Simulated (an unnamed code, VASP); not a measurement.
# LaSb in two plane-wave programs

One calculation is typed for both programs; each brings its own data sets and cutoff. How far apart do they land?

Main program and level: unnamed code; plane waves, with VASP 6.6.1 beside it; band structure at r2SCAN, band structure at LDA, spin-orbit coupling and band structure at r2SCAN, spin-orbit coupling.

### 1. The starting structure

It takes space group Fm-3m (No. 225, cubic). Conventional cell: a = 6.490 Å, b = 6.490 Å, c = 6.490 Å, α = 90.00°, β = 90.00°, γ = 90.00°. Nearest to La lie 6 Sb at 3.25 Å. Nearest to Sb lie 6 La at 3.25 Å. Farther neighbours are not listed.

Coordinates:

```xyz
2
Lattice="0.0000 3.2450 3.2450 3.2450 0.0000 3.2450 3.2450 3.2450 0.0000" Properties=species:S:1:pos:R:3 pbc="T T T"
La    0.0000    0.0000    0.0000
Sb    3.2450    3.2450    3.2450
```

### 2. VASP: band structure, r2SCAN

Levels along a path test the potential and the projectors away from the mesh points.

Lines of VASP's logs that name or quote its potential files are left out.

File INCAR:

```
SYSTEM = LaSb
PREC = Accurate
ENCUT = 350
EDIFF = 1E-06
NELM = 100
ISMEAR = 0
SIGMA = 0.03
LREAL = .FALSE.
ALGO = Normal
METAGGA = R2SCAN
LASPH = .TRUE.
NBANDS = 20
LORBIT = 11
LWAVE = .FALSE.
LCHARG = .FALSE.
KPAR = 4
```

File POSCAR:

```
LaSb
1.0
    0.0000000000      3.2450000000      3.2450000000
    3.2450000000      0.0000000000      3.2450000000
    3.2450000000      3.2450000000      0.0000000000
La Sb
1 1
Direct
    0.0000000000      0.0000000000      0.0000000000
    0.5000000000      0.5000000000      0.5000000000
```

File KPOINTS:

```
Automatic mesh
0
Gamma
6 6 6
0 0 0
```

File KPOINTS_OPT:

```
Line mode
10
Line-mode
Reciprocal
  0.00000000   0.00000000   0.00000000 GAMMA
  0.50000000   0.00000000   0.50000000 X

  0.50000000   0.00000000   0.50000000 X
  0.50000000   0.25000000   0.75000000 W

  0.50000000   0.25000000   0.75000000 W
  0.37500000   0.37500000   0.75000000 K

  0.37500000   0.37500000   0.75000000 K
  0.00000000   0.00000000   0.00000000 GAMMA

  0.00000000   0.00000000   0.00000000 GAMMA
  0.50000000   0.50000000   0.50000000 L

  0.50000000   0.50000000   0.50000000 L
  0.62500000   0.25000000   0.62500000 U

  0.62500000   0.25000000   0.62500000 U
  0.50000000   0.25000000   0.75000000 W

  0.50000000   0.25000000   0.75000000 W
  0.50000000   0.50000000   0.50000000 L

  0.50000000   0.50000000   0.50000000 L
  0.37500000   0.37500000   0.75000000 K

  0.62500000   0.25000000   0.62500000 U
  0.50000000   0.00000000   0.50000000 X
```

PAW data sets: La and Sb (PBE family, release 64).

Command:

```sh
> mpirun -np 4 vasp_std
```

Numbers of over 12 decimals in the logs are rounded to 6 here.

Log:

```text
[banner, memory and clock lines left out]
running    4 mpi-ranks, on    1 nodes
 distrk:  each k-point on    1 cores,    4 groups
 distr:  one band on    1 cores,    1 groups

 POSCAR found type information on POSCAR LaSb
 POSCAR found :  2 types and       2 ions
|                                                                             |
|               ----> ADVICE to this user running VASP <----                  |
|                                                                             |
|     You enforced a specific xc type in the INCAR file but a different       |
|     [... a line on the potential file left out ...]
|     I HOPE YOU KNOW WHAT YOU ARE DOING!                                     |
|                                                                             |

 LDA part: xc-table for (None), standard interpolation
 POSCAR, INCAR and KPOINTS ok, starting setup
 FFT: planning ... GRIDC
 FFT: planning ... GRID_SOFT
 FFT: planning ... GRID
 WAVECAR not read
 entering main loop
       N       E                     dE             d eps       ncg     rms          rms(c)
DAV:   1     0.654898917130E+02    0.65490E+02   -0.41365E+03   664   0.710E+02
DAV:   2    -0.487080697679E+02   -0.11420E+03   -0.99907E+02   724   0.157E+02
DAV:   3    -0.610237395095E+02   -0.12316E+02   -0.11929E+02   792   0.661E+01
DAV:   4    -0.621106502921E+02   -0.10869E+01   -0.10786E+01  1116   0.170E+01
DAV:   5    -0.621202662448E+02   -0.96160E-02   -0.96108E-02   896   0.153E+00    0.351E+00
DAV:   6    -0.584576916952E+02    0.36626E+01   -0.11462E+00   860   0.433E+00    0.272E+00
DAV:   7    -0.585020641469E+02   -0.44372E-01   -0.47717E-01  1040   0.423E+00    0.733E-01
DAV:   8    -0.584871269843E+02    0.14937E-01   -0.35803E-02  1048   0.133E+00    0.557E-01
DAV:   9    -0.584912141593E+02   -0.40872E-02   -0.22698E-02  1068   0.101E+00    0.159E-01
DAV:  10    -0.584905587194E+02    0.65544E-03   -0.20146E-03  1032   0.312E-01    0.103E-01
DAV:  11    -0.584904455409E+02    0.11318E-03   -0.10369E-03  1008   0.269E-01    0.322E-02
DAV:  12    -0.584904478315E+02   -0.22906E-05   -0.52689E-05   904   0.370E-02    0.226E-02
DAV:  13    -0.584904508286E+02   -0.29971E-05   -0.10515E-05  1108   0.330E-02    0.112E-02
DAV:  14    -0.584904560762E+02   -0.52476E-05   -0.36600E-06  1052   0.120E-02    0.687E-03
DAV:  15    -0.584904550193E+02    0.10569E-05   -0.31172E-07   568   0.574E-03    0.158E-03
DAV:  16    -0.584904544721E+02    0.54722E-06   -0.21182E-07   428   0.317E-03
   1 F= -.58490454E+02 E0= -.58490454E+02  d E =-.929965E-11
 Start KPOINTS_OPT (optional k-point list driver)
k-point batch [1-16\100]
       N       E                     dE             ncg
DAV:   1     0.727052678038E+03   -0.37270E+04      648
DAV:   2    -0.113437633131E+04   -0.18614E+04      756
DAV:   3    -0.133926365902E+04   -0.20489E+03      792
DAV:   4    -0.135278330201E+04   -0.13520E+02     1072
DAV:   5    -0.135297534249E+04   -0.19204E+00      904
DAV:   6    -0.135299707698E+04   -0.21734E-01     1068
DAV:   7    -0.135299725679E+04   -0.17981E-03      896
DAV:   8    -0.135299727033E+04   -0.13538E-04      976
DAV:   9    -0.135299727049E+04   -0.16258E-06      456
[...]
k-point batch [97-100\100]
       N       E                     dE             ncg
DAV:   1     0.493526194869E+04   -0.17155E+04      168
DAV:   2     0.449966982020E+04   -0.43559E+03      196
DAV:   3     0.445091891837E+04   -0.48751E+02      200
DAV:   4     0.444837774326E+04   -0.25412E+01      260
DAV:   5     0.444835863467E+04   -0.19109E-01      248
DAV:   6     0.444835753689E+04   -0.10978E-02      248
DAV:   7     0.444835752255E+04   -0.14341E-04      248
DAV:   8     0.444835752159E+04   -0.95759E-06      208
```

Parts of OUTCAR (step 2):

```text
ion  position               nearest neighbor table
   1  0.000  0.000  0.000-   2 3.25   2 3.25   2 3.25   2 3.25   2 3.25   2 3.25
   2  0.500  0.500  0.500-   1 3.25   1 3.25   1 3.25   1 3.25   1 3.25   1 3.25

  LATTYP: Found a face centered cubic cell.
 ALAT       =     6.4900000000

 Subroutine GETGRP returns: Found 48 space group operations
 (whereof 48 operations were pure point group operations)

The static configuration has the point symmetry O_h .

 Found     16 irreducible k-points:

   k-points           NKPTS =     16   k-points in BZ     NKDIM =     16   number of bands    NBANDS=     20

   dimension x,y,z NGX =    28 NGY =   28 NGZ =   28
   dimension x,y,z NGXF=    56 NGYF=   56 NGZF=   56

   ENCUT  =  350.0 eV  25.72 Ry    5.07 a.u.   7.00  7.00  7.00*2*pi/ulx,y,z

   NELECT =      16.0000    total number of electrons

 k-points in reciprocal lattice and weights: Automatic mesh
   0.00000000  0.00000000  0.00000000       0.005
   0.16666667  0.00000000  0.00000000       0.037
   0.33333333  0.00000000  0.00000000       0.037
   0.50000000  0.00000000  0.00000000       0.019
   0.16666667  0.16666667  0.00000000       0.028
   0.33333333  0.16666667  0.00000000       0.111
   0.50000000  0.16666667  0.00000000       0.111
  -0.33333333  0.16666667  0.00000000       0.111
  -0.16666667  0.16666667  0.00000000       0.056
[...]
-0.33333333  0.33333333  0.16666667       0.111
  -0.33333333  0.50000000  0.16666667       0.056

 average (electrostatic) potential at core
       1-103.1062       2 -89.4733

 E-fermi :   6.7407

 k-point     1 :       0.0000    0.0000    0.0000
  band No.  band energies     occupation
      1     -27.0038      2.00000
      2     -10.1943      2.00000
      3     -10.1943      2.00000
      4     -10.1943      2.00000
      5      -2.6099      2.00000
      6       6.8783      0.00000
      7       6.8783      0.00000
      8       6.8783      0.00000
      9       8.1875      0.00000
     10       8.1875      0.00000
    ...

 k-point     2 :       0.1667    0.0000    0.0000
  band No.  band energies     occupation
    ...
      4     -10.1972      2.00000
      5      -2.3102      2.00000
      6       5.6708      2.00000
      7       6.0949      2.00000
      8       6.0949      2.00000
      9       8.3271      0.00000
     10       8.5006      0.00000
     11       8.5006      0.00000
     12       9.2066      0.00000
     13       9.2066      0.00000
    ...

 k-point     3 :       0.3333    0.0000    0.0000
  band No.  band energies     occupation
    ...
      4     -10.2029      2.00000
      5      -1.6357      2.00000
      6       4.0712      2.00000
      7       5.2267      2.00000
      8       5.2267      2.00000
      9       8.6243      0.00000
     10       9.0284      0.00000
     11       9.0284      0.00000
     12       9.3543      0.00000
     13       9.3543      0.00000
    ...

  Total        0.7958233      0.7958233      0.7958233      0.0000000      0.0000000     -0.0000000
  in kB       18.6574862     18.6574862     18.6574862      0.0000000      0.0000000     -0.0000000
  external PRESSURE =      18.6574862 kB  Pullay stress =       0.0000000 kB

  energy-cutoff  :      350.00
  volume of cell :       68.34
      direct lattice vectors                 reciprocal lattice vectors
     0.000000000  3.245000000  3.245000000    -0.154083205  0.154083205  0.154083205
     3.245000000  0.000000000  3.245000000     0.154083205 -0.154083205  0.154083205
     3.245000000  3.245000000  0.000000000     0.154083205  0.154083205 -0.154083205

 POSITION                                       TOTAL-FORCE (eV/Angst)
 -----------------------------------------------------------------------------------
      0.00000      0.00000      0.00000         0.000000      0.000000      0.000000
      3.24500      3.24500      3.24500        -0.000000      0.000000      0.000000
 -----------------------------------------------------------------------------------
    total drift:                               -0.000000      0.000000      0.000000

  FREE ENERGIE OF THE ION-ELECTRON SYSTEM (eV)
  ---------------------------------------------------
  free  energy   TOTEN  =       -58.4904544721 eV

  energy  without entropy=      -58.4904544720  energy(sigma->0) =      -58.49045447

 total charge
# of ion       s       p       d       f       tot
--------------------------------------------------
    1        1.988   5.681   0.655   0.112   8.436
    2        1.105   1.467   0.009   0.000   2.581
--------------------------------------------------
tot          3.093   7.148   0.664   0.112  11.017

[... 3 further parts left out ...]
```

The run ends at a pressure of 1.87 GPa.

### 3. The unnamed code: band structure, r2SCAN

The unnamed code runs on its default PAW (the set named soft_2) files.

The same cell, functional, mesh and smearing now go to the unnamed code, which takes its cutoff from its data sets.

File input.yaml:

```yaml
crystal:
  lattice:
    - [0.0, 3.245, 3.245]
    - [3.245, 0.0, 3.245]
    - [3.245, 3.245, 0.0]
  atoms:
    - { symbol: La, position: [0.0, 0.0, 0.0] }
    - { symbol: Sb, position: [0.5, 0.5, 0.5] }
hamiltonian:
  xc: r2scan
  pseudopotentials: { kind: paw }
kpoints:
  mp_grid: { grid: [6, 6, 6] }
  band_path:
    path:
      - [0.0, 0.0, 0.0]
      - [0.16667, 0.0, 0.16667]
      - [0.33333, 0.0, 0.33333]
      - [0.5, 0.0, 0.5]
      - [0.5, 0.08333, 0.58333]
      - [0.5, 0.19444, 0.69444]
      - [0.5, 0.25, 0.75]
      - [0.45833, 0.29167, 0.75]
      - [0.40278, 0.34722, 0.75]
      - [0.375, 0.375, 0.75]
      - [0.20833, 0.20833, 0.41667]
      - [0.08333, 0.08333, 0.16667]
      - [0.0, 0.0, 0.0]
      - [0.22222, 0.22222, 0.22222]
      - [0.38889, 0.38889, 0.38889]
      - [0.51389, 0.47222, 0.51389]
      - [0.55556, 0.38889, 0.55556]
      - [0.61111, 0.27778, 0.61111]
      - [0.61111, 0.25, 0.63889]
      - [0.56944, 0.25, 0.68056]
      - [0.51389, 0.25, 0.73611]
      - [0.5, 0.27778, 0.72222]
      - [0.5, 0.38889, 0.61111]
      - [0.5, 0.47222, 0.52778]
      - [0.48611, 0.48611, 0.52778]
      - [0.43056, 0.43056, 0.63889]
      - [0.38889, 0.38889, 0.72222]
      - [0.59722, 0.19444, 0.59722]
      - [0.55556, 0.11111, 0.55556]
      - [0.5, 0.0, 0.5]
    npoints: 1
scf:
  occupations: { method: gaussian, width: 0.03 }
  n_extra_bands: 7
output:
  forces: true
  stress: true
  eigenvalues: true
  write_density: true
  write_potential: true
  elf: true
  volumetric_format: npy
```

Command:

```sh
> dft run input.yaml --threads 2 --pin off --max-ram 4608MiB --backend cpu --events-out ev --progress --plain --runs-dir out
```

Log:

```text
scf.n_extra_bands = 7 over 13 filled bands (N_el = 26.0): the run solves 20 bands
Engine: dft, aarch64-unknown-linux-gnu
Pseudopotentials: kind: paw
Pseudopotential: La, paw, valence charge 11, recommended cutoff 500 eV (meta_gga), La.paw
Pseudopotential: Sb, paw, valence charge 15, recommended cutoff 500 eV (meta_gga), Sb.paw
Functional definition: r2SCAN
  parameter k0 = 0.174
  parameter k1 = 0.065
  parameter a1 = 4.9479
  exchange = r2scan_x(k0 = k0, k1 = k1, a1 = a1)
  correlation = r2scan_c
Crystal: 2 atoms, lattice volume = 68.340 Å³
Basis set: ecut = 500 eV, 1807 PW (Γ), exchange–correlation on 144×144×144 points (64 copies of the dense FFT grid, shifted against one another)
Bands: 20, of which v1, the nominal top of the filled ones, is band 13 counted from 1 (12 counted from 0)
Symmetry: 48 space group operations
Space group: Fm-3m (ITA 225), of the structure as read, at distance tolerance 4.1e-5 Å
k-points: 16 of 216
Non-local potential: La, projectors of the file, l = 0: 3, l = 1: 2, l = 2: 2, l = 3: 3
Non-local potential: Sb, projectors of the file, l = 0: 2, l = 1: 2, l = 2: 2, l = 3: 2
PAW form: soft (Blöchl's): semilocal exchange-correlation on the pseudo side does not see the compensation charge
PAW frozen core: La, regenerated for the run's functional (the file was generated under x = pbe(κ = 0.804, μ = 0.219515), c = pbe(β = 0.066725))
PAW frozen core: Sb, regenerated for the run's functional (the file was generated under x = pbe(κ = 0.804, μ = 0.219515), c = pbe(β = 0.066725))
PAW one-centre angular grid: La, 974 points (default); XC on 160 Gauss nodes
PAW one-centre angular grid: Sb, 590 points (default); XC on 160 Gauss nodes
Initial density: superposition of atomic densities (neutral atoms: chi_scale 0, normalization atom), corrected by the library's trained network
Initial wavefunctions: pseudopotential atomic-orbital guess
Functional: x = r2scan, c = r2scan; τ floored in thin density (d = 2e-4 eV/Å³)
SCF iter   1: F=—  HF=-12766.830710 eV  |F-HF|=—  |Δ(HF+E_count)|=         —  Δρ=8.39e-3  dr2=9.38e-2  dr2_τ=4.80e-3  ethr=1.77e-3  ⟨swp⟩=6.0  Hψ=1476  notcnv=0  defer=1
preconditioner: auto → none  [insulator: Δε(μ)=0.255 eV  Ē_g=6.171 eV  σ=0.030 eV  W_gap=1.00  n_scr=14 (ndim 8)  ℏωp=12.7 eV  f_vac=0.000  D(μ)=0.00/eV (n_scr^D=0)  ε∞_Penn≈5.2]
SCF iter   2: F=—  HF=-12766.851509 eV  |F-HF|=—  |Δ(HF+E_count)|=   2.08e-2  Δρ=2.55e-3  dr2=6.77e-3  dr2_τ=1.28e-3  ethr=3.61e-4  ⟨swp⟩=3.0  Hψ=741  notcnv=0  defer=28
SCF iter   3: F=—  HF=-12766.849985 eV  |F-HF|=—  |Δ(HF+E_count)|=   1.52e-3  Δρ=1.40e-3  dr2=7.00e-4  dr2_τ=3.12e-5  ethr=2.60e-5  ⟨swp⟩=2.8  Hψ=587  notcnv=0  defer=28
SCF iter   4: F=—  HF=-12766.850431 eV  |F-HF|=—  |Δ(HF+E_count)|=   4.46e-4  Δρ=1.85e-4  dr2=3.04e-5  dr2_τ=8.31e-7  ethr=2.69e-6  ⟨swp⟩=2.4  Hψ=544  notcnv=0  defer=28
SCF iter   5: F=—  HF=-12766.850428 eV  |F-HF|=—  |Δ(HF+E_count)|=   2.74e-6  Δρ=3.52e-5  dr2=1.24e-6  dr2_τ=1.11e-8  ethr=1.17e-7  ⟨swp⟩=2.0  Hψ=513  notcnv=0  defer=28
SCF iter   6: F=—  HF=-12766.850428 eV  |F-HF|=—  |Δ(HF+E_count)|=   1.40e-7  Δρ=1.59e-5  dr2=2.64e-7  dr2_τ=4.51e-9  ethr=3.85e-10  ⟨swp⟩=14.6  Hψ=2777  notcnv=0
SCF iter   7: F=-12766.850428 eV  HF=-12766.850428 eV  |F-HF|=9.91e-9  |Δ(HF+E_count)|=   3.24e-8  Δρ=4.03e-6  dr2=1.73e-8  dr2_τ=1.21e-10  ethr=3.85e-10  ⟨swp⟩=9.1  Hψ=2087  notcnv=0
SCF 1 converged in 7 iterations: F = -12766.850428 eV  dr2 = 1.73e-8
  greatest PAW one-centre occupation: 0.993 electrons in one spin orbital (limit 2), on the Sb atom at site 1 (counted from 0), in its partial waves of l = 2
NSCF: frozen V_eff on 30 k-points
SCF converged after 7 iterations
Free energy (F): -12766.850428 eV
Harris-Foulkes:  -12766.850428 eV  (|F-HF|=9.91e-9)
Internal energy: -12766.850428 eV  (E = F + TS)
E sigma→0 (E₀):  -12766.850428 eV
Fermi energy:    9.681526 eV
--- Per-component energies (eV) ---
  E_band       = -227.874965
  E_kinetic    = 398.934200
  E_local      = -2065.275379  (includes V_loc(G=0)·N_el)
  E_nonlocal   = 458.218363
  E_hartree    = 900.916374
  E_xc         = -260.114782
  E_vxc        = -263.537110  (∫ρ·V_xc dr)
  E_paw        = -10041.295003  (= ΣΔE_a)
  E_vpaw       = -572.904497  (= ΣTr[D̂ρ^β])
  E_aug_tail   = -0.000001  (compensation charges beyond the density's cutoff)
  E_vtau       = 14.856763  (kinetic-family band-sum trace: ∫τ·v_τ [+ j·A + Jᵃ·Aᵃ] dr)
  E_ewald      = -2158.808750
  E_core_change = 0.574549  (= ΣΔE_core)
  E_smearing   = -0.000000  (= −TS)
  E_closure    = -0.000000  (closes the sum)
  Σ components = -12766.850428   (vs F -12766.850428, Δ=0.00e0)
--- Forces (eV/Å), atoms counted from 1 ---
  atom   1  La    -0.00000000     0.00000000     0.00000000
  atom   2  Sb     0.00000000    -0.00000000     0.00000000
  max |Σ_I F_I| component: 5.21e-29 eV/Å
--- Stress (GPa, compression-positive) ---
        1.995291      -0.000000      -0.000000
        0.000000       1.995291       0.000000
       -0.000000       0.000000       1.995291
  P = ⅓ Tr σ = 1.9953 GPa (19.953 kbar)
--- Band table (eV; the first three rows and the last of 16) ---
  k-point 0: bands = [... 9 lower, 0.3162, 9.7995, 9.7995, 9.7995, 11.1306, 11.1306, 11.1306, 11.7497, ... 3 higher]
  k-point 1: bands = [... 9 lower, 0.6167, 8.6037, 9.0260, 9.0260, 11.2527, 11.4365, 11.4365, 12.1055, ... 3 higher]
  k-point 2: bands = [... 9 lower, 1.2917, 7.0098, 8.1609, 8.1609, 11.5365, 11.9290, 11.9290, 12.2328, ... 3 higher]
  k-point 15: bands = [... 9 lower, 1.1236, 8.0494, 8.0695, 8.4051, 10.9805, 11.9935, 12.1690, 12.2011, ... 3 higher]
```

Run time: 4.2 s. Hardware: 2 threads of Arm Neoverse V1, shared host; peak memory 0.54 GiB.

### 4. Differences

Known differences besides the PAW data sets themselves: VASP keeps PBE cores, the unnamed code makes them for the functional; the data sets hold 26 valence electrons in the unnamed code (default PAW (the set named soft_2) files) and 16 in VASP; the cutoff is 500 eV in the unnamed code and 350 eV in VASP. Total energies have different zeros and are not compared.

Compared:

```tsv
quantity	unnamed code	VASP	difference
pressure (GPa)	2.00	1.87	+0.13
```

Levels from 3 eV below to 2 eV above the Fermi level differ by 11 meV r.m.s. and 37 meV at most; each VASP level is matched to the nearest of the unnamed code, which flatters the figure a little.

(Part 1 of 2 ends here.)

[Lines on the potential files, build, host, timing and source positions are cut from VASP's logs without a mark.]

[Logs are printed without paths, hosts, clocks, repeated set-up lines and the standing remarks that a program may print on its own settings, such as how far it seeks lower states.]

[Hosts, paths, dates, database ids (printed as entryN), source tags and the programs' standing remarks are cut or masked in the printed files.]
